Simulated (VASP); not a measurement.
# TiRh (P4/mmm) in VASP: further runs, part 2 of 2

VASP 6.6.1.

### Step 4. Single point, r2SCAN (14.27 Å³/atom)

This run uses another cell than the first one, of 14.27 Å³/atom.

POSCAR

```
TiRh
1.0
    2.9191834044      0.0000000000      0.0000000000
    0.0000000000      2.9191834044      0.0000000000
    0.0000000000      0.0000000000      3.3500003761
Ti Rh
1 1
Direct
    0.5000000000      0.5000000000      0.5000000000
    0.0000000000      0.0000000000      0.0000000000
```

INCAR.step1

```
ALGO = Normal
EDIFF = 1E-4
ENCUT = 520
GGA = PE
ISMEAR = 0
LASPH = T
LCHARG = F
LREAL = F
LWAVE = T
NBANDS = 20
NELM = 80
PREC = Accurate
SIGMA = 0.1
```

INCAR.step2

```
ALGO = Normal
EDIFF = 1E-7
ENCUT = 520
ISIF = 2
ISMEAR = 0
ISTART = 1
LASPH = T
LCHARG = T
LELF = T
LMIXTAU = T
LREAL = F
LVHAR = T
LWAVE = F
METAGGA = R2SCAN
NBANDS = 20
NELM = 80
PREC = Accurate
SIGMA = 0.1
```

KPOINTS

```
k-points
0
Gamma
  14 14 12
```

Potentials or basis: VASP PAW PBE potentials, release 64 (Ti_sv, Rh_pv).

On the command line:

```bash
> cat potpaw_PBE.64/Ti_sv/POTCAR potpaw_PBE.64/Rh_pv/POTCAR > POTCAR
> cp INCAR.step1 INCAR
> mpirun -np 1 vasp_std > vasp.out
> cp INCAR.step2 INCAR
> mpirun -np 1 vasp_std > vasp.out
```

OUTCAR:

```text
EDIFF = 1E-7
   ENCUT = 520
   ISIF = 2
   ISMEAR = 0
   ISTART = 1
   LASPH = T
   LREAL = F
   METAGGA = R2SCAN
   NELM = 80
   PREC = Accurate

 ion  position               nearest neighbor table
   1  0.500  0.500  0.500-   2 2.66   2 2.66   2 2.66   2 2.66   2 2.66   2 2.66   2 2.66   2 2.66

   2  0.000  0.000  0.000-   1 2.66   1 2.66   1 2.66   1 2.66   1 2.66   1 2.66   1 2.66   1 2.66

  LATTYP: Found a simple tetragonal cell.
 ALAT       =     2.9191834044
 C/A-ratio  =     1.1475813308
[... 742 lines left out ...]

------------------------ aborting loop because EDIFF is reached ----------------------------------------

  FORCE on cell =-STRESS in cart. coord.  units (eV):
  Direction    XX          YY          ZZ          XY          YZ          ZX
  --------------------------------------------------------------------------------------
  -------------------------------------------------------------------------------------
  Total        1.3551431      1.3551431      1.3832546      0.0000000      0.0000000      0.0000000
  in kB       76.0550592     76.0550592     77.6327686      0.0000000      0.0000000      0.0000000
  external PRESSURE =      76.5809623 kB  Pullay stress =       0.0000000 kB

 VOLUME and BASIS-vectors are now :
 -----------------------------------------------------------------------------
  energy-cutoff  :      520.00
  volume of cell :       28.55
      direct lattice vectors                 reciprocal lattice vectors
     2.919183404  0.000000000  0.000000000     0.342561553  0.000000000  0.000000000
     0.000000000  2.919183404  0.000000000     0.000000000  0.342561553  0.000000000
     0.000000000  0.000000000  3.350000376     0.000000000  0.000000000  0.298507429

 POSITION                                       TOTAL-FORCE (eV/Angst)
 -----------------------------------------------------------------------------------
      1.45959      1.45959      1.67500         0.000000      0.000000      0.000000
      0.00000      0.00000      0.00000         0.000000      0.000000      0.000000
 -----------------------------------------------------------------------------------
    total drift:                                0.000000      0.000000     -0.000000

  FREE ENERGIE OF THE ION-ELECTRON SYSTEM (eV)
  ---------------------------------------------------
  free  energy   TOTEN  =       -38.6658739774 eV

  energy  without entropy=      -38.6515973087  energy(sigma->0) =      -38.65873564
```

OUTCAR.step1:

```text
EDIFF = 1E-4
   ENCUT = 520
   GGA = PE
   ISMEAR = 0
   LASPH = T
[... 775 lines left out ...]
 -----------------------------------------------------------------------------------
      1.45959      1.45959      1.67500         0.000000      0.000000      0.000000
      0.00000      0.00000      0.00000         0.000000      0.000000      0.000000
 -----------------------------------------------------------------------------------
    total drift:                                0.000000      0.000000     -0.000000

  FREE ENERGIE OF THE ION-ELECTRON SYSTEM (eV)
  ---------------------------------------------------
  free  energy   TOTEN  =       -16.5301779772 eV

  energy  without entropy=      -16.5157022869  energy(sigma->0) =      -16.52294013
```

OSZICAR.step1:

```text
N       E                     dE             d eps       ncg     rms          rms(c)
DAV:   1     0.301692993271E+03    0.30169E+03   -0.14992E+04 10120   0.162E+03
DAV:   2     0.848945769421E+00   -0.30084E+03   -0.29230E+03 10552   0.477E+02
DAV:   3    -0.179091814163E+02   -0.18758E+02   -0.18455E+02 17044   0.110E+02
DAV:   4    -0.185101489734E+02   -0.60097E+00   -0.59913E+00 11968   0.155E+01
DAV:   5    -0.185278149729E+02   -0.17666E-01   -0.17665E-01 13016   0.219E+00    0.126E+01
DAV:   6    -0.174147652016E+02    0.11130E+01   -0.10817E+01 10556   0.298E+01    0.100E+01
DAV:   7    -0.167327918094E+02    0.68197E+00   -0.94592E+00 11232   0.215E+01    0.394E+00
DAV:   8    -0.165233077621E+02    0.20948E+00   -0.87311E-01 11668   0.800E+00    0.135E+00
DAV:   9    -0.165296938038E+02   -0.63860E-02   -0.42631E-02 11652   0.176E+00    0.480E-01
DAV:  10    -0.165301018975E+02   -0.40809E-03   -0.83461E-03 12616   0.745E-01    0.120E-01
DAV:  11    -0.165301779772E+02   -0.76080E-04   -0.34866E-04 10800   0.157E-01
   1 F= -.16530178E+02 E0= -.16522940E+02  d E =-.144757E-01
```

Run time: 5.7 min. Hardware: 1 thread of Intel Xeon Platinum 8375C at 2.90GHz (Ice Lake), shared host; peak memory 0.27 GiB.

Results:

| Item | Value |
| --- | --- |
| Free energy | -38.6659 eV |
| Pressure | 7.7 GPa |
| Band gap on the k mesh | zero (an odd number of electrons rules out a gap without spin polarisation) |

Levels at points of the mesh, in eV from the Fermi level:
```tsv
k point	band 10	band 11	band 12	band 13	band 14	band 15	band 16	band 17
(0.00, 0.00, 0.00)	-5.63	-2.74	-2.74	-1.88	0.29	1.47	2.83	2.91
(0.50, 0.00, 0.00)	-3.53	-3.44	-2.73	-1.91	-0.98	-0.34	0.76	1.52
(0.50, 0.50, 0.00)	-4.73	-4.73	-0.31	0.92	1.59	1.59	2.38	3.13
(0.00, 0.00, 0.50)	-4.21	-2.49	-2.49	-1.50	-1.41	-0.70	0.95	0.95
(0.50, 0.00, 0.50)	-3.60	-3.40	-1.62	0.28	0.46	0.51	0.79	2.83
(0.50, 0.50, 0.50)	-4.30	-2.32	-1.70	-1.70	-1.16	-0.28	2.53	3.23
```

Caveat: the cell is squeezed below the rest volume of this level; the PAW data sets were made with another functional, which shifts forces and pressure a little.

### Step 5. Single point, r2SCAN (15.16 Å³/atom)

This run uses another cell than the first one, of 15.16 Å³/atom.

POSCAR

```
TiRh
1.0
    2.9781726996      0.0000000000      0.0000000000
    0.0000000000      2.9781726996      0.0000000000
    0.0000000000      0.0000000000      3.4176953900
Ti Rh
1 1
Direct
    0.5000000000      0.5000000000      0.5000000000
    0.0000000000      0.0000000000      0.0000000000
```

INCAR.step1

```
SYSTEM = TiRh
PREC     = Accurate       ! precision mode
ENCUT    = 520            ! plane-wave cutoff, eV
ISMEAR   = 0              ! smearing method
SIGMA    = 0.1            ! smearing width, eV
LREAL    = .False.        ! projectors in reciprocal space
LASPH    = .True.         ! aspherical terms in the spheres
NELM     = 60             ! most SCF steps
NBANDS   = 20             ! bands
GGA      = PE             ! functional
ALGO     = Normal         ! electronic algorithm
EDIFF    = 1E-4           ! SCF threshold, eV
LWAVE    = .True.         ! write WAVECAR
LCHARG   = .False.        ! write CHGCAR
```

INCAR.step2

```
SYSTEM = TiRh
PREC     = Accurate       ! precision mode
ENCUT    = 520            ! plane-wave cutoff, eV
EDIFF    = 1E-6           ! SCF threshold, eV
ISMEAR   = 0              ! smearing method
SIGMA    = 0.1            ! smearing width, eV
LREAL    = .False.        ! projectors in reciprocal space
LASPH    = .True.         ! aspherical terms in the spheres
NELM     = 60             ! most SCF steps
ALGO     = Normal         ! electronic algorithm
ISIF     = 2              ! what is computed and relaxed
LWAVE    = .False.        ! write WAVECAR
LCHARG   = .False.        ! write CHGCAR
METAGGA  = R2SCAN         ! meta-GGA
LMIXTAU  = .True.       
NBANDS   = 20             ! bands
ISTART   = 1
```

KPOINTS

```
Automatic mesh
0
Gamma
  14 14 12
  0 0 0
```

Potentials or basis: VASP PAW PBE potentials, release 64 (Ti_sv, Rh_pv).

On the command line:

```bash
> cat potpaw_PBE.64/Ti_sv/POTCAR potpaw_PBE.64/Rh_pv/POTCAR > POTCAR
> cp INCAR.step1 INCAR
> mpirun -np 1 vasp_std > vasp.out
> cp INCAR.step2 INCAR
> mpirun -np 1 vasp_std > vasp.out
```

OUTCAR:

```text
SYSTEM = TiRh
   PREC = Accurate
   ENCUT = 520
   EDIFF = 1E-6
   ISMEAR = 0
   LREAL = .False.
   LASPH = .True.
   NELM = 60
   ISIF = 2
   METAGGA = R2SCAN
   ISTART = 1

 ion  position               nearest neighbor table
   1  0.500  0.500  0.500-   2 2.71   2 2.71   2 2.71   2 2.71   2 2.71   2 2.71   2 2.71   2 2.71

   2  0.000  0.000  0.000-   1 2.71   1 2.71   1 2.71   1 2.71   1 2.71   1 2.71   1 2.71   1 2.71

  LATTYP: Found a simple tetragonal cell.
 ALAT       =     2.9781726996
 C/A-ratio  =     1.1475813308

  Lattice vectors:

 A1 = (   2.9781726996,   0.0000000000,   0.0000000000)
 A2 = (   0.0000000000,   2.9781726996,   0.0000000000)
 A3 = (   0.0000000000,   0.0000000000,   3.4176953900)

Analysis of symmetry for initial positions (statically):
=====================================================================
 Subroutine PRICEL returns:
 Original cell was already a primitive cell.

 Routine SETGRP: Setting up the symmetry group for a
 simple tetragonal supercell.

 Subroutine GETGRP returns: Found 16 space group operations
 (whereof 16 operations were pure point group operations)
 out of a pool of 16 trial point group operations.

The static configuration has the point symmetry D_4h.

Analysis of symmetry for dynamics (positions and initial velocities):
=====================================================================
 Subroutine PRICEL returns:
 Original cell was already a primitive cell.

 Routine SETGRP: Setting up the symmetry group for a
 simple tetragonal supercell.

 Subroutine GETGRP returns: Found 16 space group operations
 (whereof 16 operations were pure point group operations)
 out of a pool of 16 trial point group operations.

The dynamic configuration has the point symmetry D_4h.

 Subroutine INISYM returns: Found 16 space group operations
 (whereof 16 operations are pure point group operations),
 and found     1 'primitive' translations

----------------------------------------------------------------------------------------

[... 111 lines left out ...]
     AMIX     =   0.40;   BMIX     =  1.00
     AMIX_MAG =   1.60;   BMIX_MAG =  1.00
  volume/ion in A,a.u.               =      15.16       102.28
  Fermi-wavevector in a.u.,A,eV,Ry     =   1.575137  2.976578 33.756832  2.481057
  Thomas-Fermi vector in A             =   2.676166
   LORBIT       =      0    0 simple, 1 ext, 2 COOP (PROOUT), +10 PAW based schemes
   METAGGA = R2SCAN    functional components
   LHFCALC =     F    Hartree Fock is set to
   AEXX    =    0.0000 exact exchange contribution
   IVDW    =     0    specifies the selected vdW correction
   LEPSILON=     F    determine dielectric tensor
   LRPA    =     F    only Hartree local field effects (RPA)
 non-spin polarized calculation
 Gauss-broadening in eV      SIGMA  =   0.10
  energy-cutoff  :      520.00
  volume of cell :       30.31
 maximum number of plane-waves:       833
 NGX is ok and might be reduce to    24
   NGX = 11   NGY = 11   NGZ = 13

 number of electron      26.9999995 magnetization

 Free energy of the ion-electron system (eV)
  ---------------------------------------------------
  ext. energy  EPLUGINS =         0.00000000
  ---------------------------------------------------
  free energy    TOTEN  =       -38.67831284 eV

  energy without entropy =      -38.66292538  energy(sigma->0) =      -38.67061911

 E-fermi :  10.5147     XC(G=0): -13.8691

 val. band max:       10.5103495715   @ k =   0.2857   0.0000   0.0833
 cond. band min:      10.5170573049   @ k =   0.5000   0.1429   0.3333
 fundamental gap:      0.0067077334
 Fermi energy:        10.5147279468

 k-point     1 :       0.0000    0.0000    0.0000
  band No.  band energies     occupation
      1     -49.4275      2.00000
      2     -37.6910      2.00000
      3     -37.6555      2.00000
      4     -37.6555      2.00000
      5     -24.5683      2.00000
      6     -24.4582      2.00000
[... 541 lines left out ...]
     19      15.9048      0.00000
     20      21.7674      0.00000

 [... further k-points ...]

------------------------ aborting loop because EDIFF is reached ----------------------------------------

  FORCE on cell =-STRESS in cart. coord.  units (eV):
  Direction    XX          YY          ZZ          XY          YZ          ZX
  --------------------------------------------------------------------------------------
  -------------------------------------------------------------------------------------
  Total       -0.9263160     -0.9263160     -0.9174849      0.0000000      0.0000000     -0.0000000
  in kB      -48.9594642    -48.9594642    -48.4927036      0.0000000      0.0000000     -0.0000000
  external PRESSURE =     -48.8038773 kB  Pullay stress =       0.0000000 kB

 VOLUME and BASIS-vectors are now :
 -----------------------------------------------------------------------------
  energy-cutoff  :      520.00
  volume of cell :       30.31
      direct lattice vectors                 reciprocal lattice vectors
     2.978172700  0.000000000  0.000000000     0.335776364  0.000000000  0.000000000
     0.000000000  2.978172700  0.000000000     0.000000000  0.335776364  0.000000000
     0.000000000  0.000000000  3.417695390     0.000000000  0.000000000  0.292594830

 POSITION                                       TOTAL-FORCE (eV/Angst)
 -----------------------------------------------------------------------------------
      1.48909      1.48909      1.70885         0.000000      0.000000      0.000000
      0.00000      0.00000      0.00000         0.000000      0.000000      0.000000
 -----------------------------------------------------------------------------------
    total drift:                                0.000000      0.000000     -0.000000

  FREE ENERGIE OF THE ION-ELECTRON SYSTEM (eV)
  ---------------------------------------------------
  free  energy   TOTEN  =       -38.6783128372 eV

  energy  without entropy=      -38.6629253817  energy(sigma->0) =      -38.67061911
```

OSZICAR.step1:

```text
N       E                     dE             d eps       ncg     rms          rms(c)
DAV:   1     0.303109979268E+03    0.30311E+03   -0.15015E+04 10088   0.160E+03
DAV:   2     0.888731618277E+00   -0.30222E+03   -0.29355E+03 10480   0.476E+02
DAV:   3    -0.180550012091E+02   -0.18944E+02   -0.18598E+02 16808   0.110E+02
DAV:   4    -0.187764313155E+02   -0.72143E+00   -0.71798E+00 12000   0.166E+01
DAV:   5    -0.187977892181E+02   -0.21358E-01   -0.21356E-01 13172   0.245E+00    0.117E+01
DAV:   6    -0.179210220479E+02    0.87677E+00   -0.14908E+01 10516   0.315E+01    0.122E+01
DAV:   7    -0.168242588692E+02    0.10968E+01   -0.14076E+01 11616   0.246E+01    0.399E+00
DAV:   8    -0.165658397524E+02    0.25842E+00   -0.94633E-01 11568   0.800E+00    0.125E+00
DAV:   9    -0.165727405966E+02   -0.69008E-02   -0.51774E-02 12160   0.164E+00    0.651E-01
DAV:  10    -0.165715169362E+02    0.12237E-02   -0.15248E-02 11800   0.108E+00    0.146E-01
DAV:  11    -0.165716276282E+02   -0.11069E-03   -0.43955E-04 11668   0.193E-01    0.905E-02
DAV:  12    -0.165714967676E+02    0.13086E-03   -0.34012E-04  7944   0.112E-01    0.262E-02
DAV:  13    -0.165714958047E+02    0.96291E-06   -0.23488E-05  5388   0.465E-02
   1 F= -.16571496E+02 E0= -.16563644E+02  d E =-.157046E-01
```

It took 6.8 min on 1 thread of Intel Xeon Platinum 8375C at 2.90GHz (Ice Lake), shared host; peak memory 0.27 GiB.

What came out:

| Quantity | Value |
| --- | --- |
| Free energy | -38.6783 eV |
| Pressure | -4.9 GPa |
| Band gap on the k mesh | zero (an odd number of electrons rules out a gap without spin polarisation) |

Caveat: the cell is stretched beyond the rest volume of this level; the PAW data sets were made with another functional, which shifts forces and pressure a little.

### Step 6. The runs side by side

```csv
cell,k mesh,gap on the mesh (eV),pressure (GPa)
"a = 2.988, b = 2.988, c = 3.350 Å, 2 atoms",6 × 6 × 6,none,-2.1
"a = 2.889, b = 2.889, c = 3.315 Å, 2 atoms",14 × 14 × 12,none,15.6
"a = 2.919, b = 2.919, c = 3.350 Å, 2 atoms",14 × 14 × 12,none,7.7
"a = 2.978, b = 2.978, c = 3.418 Å, 2 atoms",14 × 14 × 12,none,-4.9
```

Alike in all rows: task single point; level r2SCAN; potentials or basis VASP PAW PBE potentials, release 64 (Ti_sv, Rh_pv); no spin polarisation; cutoff (eV) 520; smearing gaussian 0.1 eV.

Caveats: the PAW data sets were made with another functional, which shifts forces and pressure a little; the cell is squeezed below the rest volume of this level (at least some runs); the cell is stretched beyond the rest volume of this level (at least some runs).

Absolute energies hang on the potentials; compare differences alone.
